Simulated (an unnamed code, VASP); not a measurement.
# Zr23Si7O60 (glassy 77ZrO2-23SiO2 (mol %)) in two plane-wave programs

Wanted: the spread between two codes on one cell, functional and k mesh. The cell is taken from a series of runs on this material, whose earlier steps may have relaxed, scaled, displaced or heated it; both programs get it as it stands.

Main program and level: unnamed code; plane waves, with VASP 6.6.1 beside it; PBE.

### 1. The starting structure

The cell holds 90 atoms: 23 Zr, 7 Si and 60 O. Its edges and angles: a = 10.551 Å, b = 10.551 Å, c = 10.551 Å, α = 90.0°, β = 90.0°, γ = 90.0°. As first built, before any earlier steps moved the atoms or strained the cell (in the runner's words): 90 atoms (23 Zr, 7 Si, 60 O) placed at random at 4.39 g/cm^3, melted at 4000 K for 10 ps at fixed volume with the Morse and Coulomb pair potential with partial charges (Pedone, Malavasi, Menziani, Cormack and Segre, J. Phys. Chem. B 110, 11780 (2006)). Quenched from 1800 K to 300 K at 50 K/ps and fixed volume, held 10 ps at zero pressure, then minimised at fixed cell. Then every atom was moved at random, 0.03 A r.m.s. a Cartesian component (hydrogen 0.6 of that).

### 2. VASP: single point, PBE, pair 1

A single point takes one fixed geometry, so differences don't come from the geometry; what else differs is listed under the comparison.

Lines of VASP's logs that name or quote its potential files are left out.

Input file INCAR:

```
SYSTEM = Zr23Si7O60
PREC = Accurate
ENCUT = 600
EDIFF = 1E-06
NELM = 120
ISMEAR = -1
SIGMA = 0.05
LREAL = Auto
ALGO = Normal
GGA = PE
NBANDS = 400
LASPH = .TRUE.
LORBIT = 11
LWAVE = .FALSE.
LCHARG = .FALSE.
ISIF = 2
GGA_COMPAT = .FALSE.
EFERMI = MIDGAP
NCORE = 2
```

Input file POSCAR:

```
Zr23Si7O60
1.0
   10.5509100000      0.0000000000      0.0000000000
    0.0000000000     10.5509100000      0.0000000000
    0.0000000000      0.0000000000     10.5509100000
Zr Si O
23 7 60
Direct
    0.1294300000      0.6617400000      0.1838200000
    0.9757100000      0.1996400000      0.3202800000
    0.2314800000      0.5130800000      0.4972200000
    0.4337700000      0.6528500000      0.2760500000
    0.0862200000      0.9888200000      0.1131500000
    0.6307400000      0.6029300000      0.5176000000
    0.3833300000      0.6134600000      0.7510900000
    0.9435300000      0.3538300000      0.6274900000
    0.9206900000      0.7075600000      0.6227600000
    0.9259800000      0.7479700000      0.9642300000
    0.6504000000      0.8238800000      0.7458200000
    0.3637400000      0.4230800000      0.0546400000
    0.3862200000      0.8410300000      0.9912900000
    0.4280000000      0.9286400000      0.5058800000
    0.7871000000      0.0461000000      0.5450300000
    0.1726000000      0.8400100000      0.7151600000
    0.8063400000      0.6045300000      0.2791900000
    0.4621500000      0.1016700000      0.7518900000
    0.0586000000      0.3894200000      0.0413100000
    0.6072400000      0.6094900000      0.9886900000
    0.9712500000      0.1437700000      0.8424900000
    0.7731100000      0.3429000000      0.0370300000
    0.6371800000      0.8642400000      0.2468100000
    0.4109900000      0.2304000000      0.4370600000
    0.2309100000      0.3268300000      0.7751300000
    0.0912500000      0.9163600000      0.4334900000
    0.6386100000      0.4044500000      0.7403400000
    0.6863500000      0.3090700000      0.3450100000
    0.3101200000      0.1211900000      0.1944000000
    0.8010800000      0.0417700000      0.0688700000
    0.7353000000      0.6512800000      0.6881900000
    0.9786900000      0.0338200000      0.4407300000
    0.0323600000      0.3145400000      0.4549400000
    0.7970700000      0.1587600000      0.9703900000
    0.6191700000      0.0092800000      0.6587000000
    0.8756500000      0.1660600000      0.6698600000
    0.3134800000      0.7038200000      0.1225600000
    0.5156200000      0.7324000000      0.8470000000
    0.4410700000      0.5587600000      0.4524300000
    0.9318500000      0.3286300000      0.1647100000
    0.4307100000      0.1284100000      0.5511200000
    0.2845500000      0.9905500000      0.1076100000
    0.6228000000      0.6729100000      0.3216400000
    0.3930700000      0.1326900000      0.3220000000
    0.0074400000      0.7384400000      0.7923900000
    0.0097600000      0.5813700000      0.0352200000
    0.2637500000      0.6804600000      0.6216000000
    0.8127800000      0.7710000000      0.1765000000
    0.0191000000      0.5404800000      0.6012800000
    0.5396600000      0.7751000000      0.5893600000
    0.4370100000      0.5098800000      0.9159100000
    0.0894800000      0.2822900000      0.7377000000
    0.6663700000      0.4446800000      0.8929200000
    0.9023000000      0.9549000000      0.9810000000
    0.2152600000      0.3895700000      0.9191600000
    0.8225800000      0.8873300000      0.6535200000
    0.4963800000      0.9757500000      0.9050400000
    0.5422300000      0.7667500000      0.0975000000
    0.3099600000      0.3388100000      0.4465000000
    0.7256100000      0.4588400000      0.3855500000
    0.3212600000      0.2198600000      0.7956000000
    0.7518800000      0.3982400000      0.6556300000
    0.9971500000      0.5827600000      0.2866400000
    0.0788400000      0.1706800000      0.0143900000
    0.3480200000      0.2384700000      0.1116100000
    0.0848300000      0.8110200000      0.0603300000
    0.1552800000      0.1327100000      0.2491300000
    0.2035300000      0.4682200000      0.1533700000
    0.6631700000      0.9693700000      0.4139700000
    0.4899200000      0.5160300000      0.1492500000
    0.2401500000      0.6330300000      0.3474400000
    0.0858900000      0.8752700000      0.2844800000
    0.2749400000      0.4476600000      0.6920900000
    0.7978300000      0.2096700000      0.4149800000
    0.6740600000      0.0089500000      0.1284900000
    0.7406300000      0.7412200000      0.9171800000
    0.9089200000      0.0700300000      0.1808700000
    0.7544600000      0.5284800000      0.1053700000
    0.5791000000      0.2658500000      0.7632000000
    0.6755500000      0.2951500000      0.2022800000
    0.0596400000      0.8240900000      0.5425500000
    0.8183600000      0.6865300000      0.4552600000
    0.5519000000      0.2890100000      0.4181700000
    0.4515500000      0.8483400000      0.3313400000
    0.2771000000      0.7492500000      0.8592600000
    0.9213200000      0.3478700000      0.9028300000
    0.2355900000      0.9529100000      0.4684400000
    0.5414100000      0.4988300000      0.6794100000
    0.3547900000      0.9440200000      0.6887200000
    0.0939300000      0.9987700000      0.7907000000
```

Input file KPOINTS:

```
Automatic mesh
0
Gamma
1 1 1
0 0 0
```

The projector-augmented-wave data sets are Zr_sv, Si and O (PBE family, release 64).

The run is started by

```sh
> mpirun -np 8 vasp_gam
```

Numbers of over 12 decimals in the logs are rounded to 6 here.

Log:

```text
[banner, memory and clock lines left out]
running    8 mpi-ranks, on    1 nodes
[...]
LDA part: xc-table for (Slater+PW92), standard interpolation
 POSCAR, INCAR and KPOINTS ok, starting setup
[...]
entering main loop
       N       E                     dE             d eps       ncg     rms          rms(c)
DAV:   1     0.934214102288E+04    0.93421E+04   -0.44848E+05   800   0.195E+03
DAV:   2     0.843036144497E+01   -0.93337E+04   -0.89828E+04   944   0.533E+02
DAV:   3    -0.916500056205E+03   -0.92493E+03   -0.91995E+03   968   0.167E+02
DAV:   4    -0.972853100937E+03   -0.56353E+02   -0.56274E+02  1400   0.348E+01
[...]
DAV:  16    -0.808618408655E+03   -0.19977E-04   -0.46012E-05  1000   0.127E-02    0.112E-02
DAV:  17    -0.808618412708E+03   -0.40524E-05   -0.11090E-05   896   0.690E-03    0.565E-03
DAV:  18    -0.808618413603E+03   -0.89582E-06   -0.39001E-06   728   0.432E-03
   1 F= -.80861841E+03 E0= -.80861841E+03  d E =-.143860E-12
```

Hardware: 8 MPI ranks of Intel Xeon 6975P-C (Granite Rapids), shared host.

Parts of OUTCAR (step 2):

```text
  FREE ENERGIE OF THE ION-ELECTRON SYSTEM (eV)
  ---------------------------------------------------
  free  energy   TOTEN  =      -808.6184136034 eV

  energy  without entropy=     -808.6184136034  energy(sigma->0) =     -808.61841360

[... 1 further part left out ...]
```

The run ends at a pressure of 2.84 GPa, with forces up to 7.3 eV/Å.

(Continued in part 2 of 3.)

[Lines on the potential files, build, host, timing and source positions are cut from VASP's logs without a mark.]

[Logs are printed without paths, hosts, clocks, repeated set-up lines and the standing remarks that a program may print on its own settings, such as how far it seeks lower states.]

[Hosts, paths, dates, database ids (printed as entryN), source tags and the programs' standing remarks are cut or masked in the printed files.]

[VASP runs that did not converge can be left out without a line of their own.]
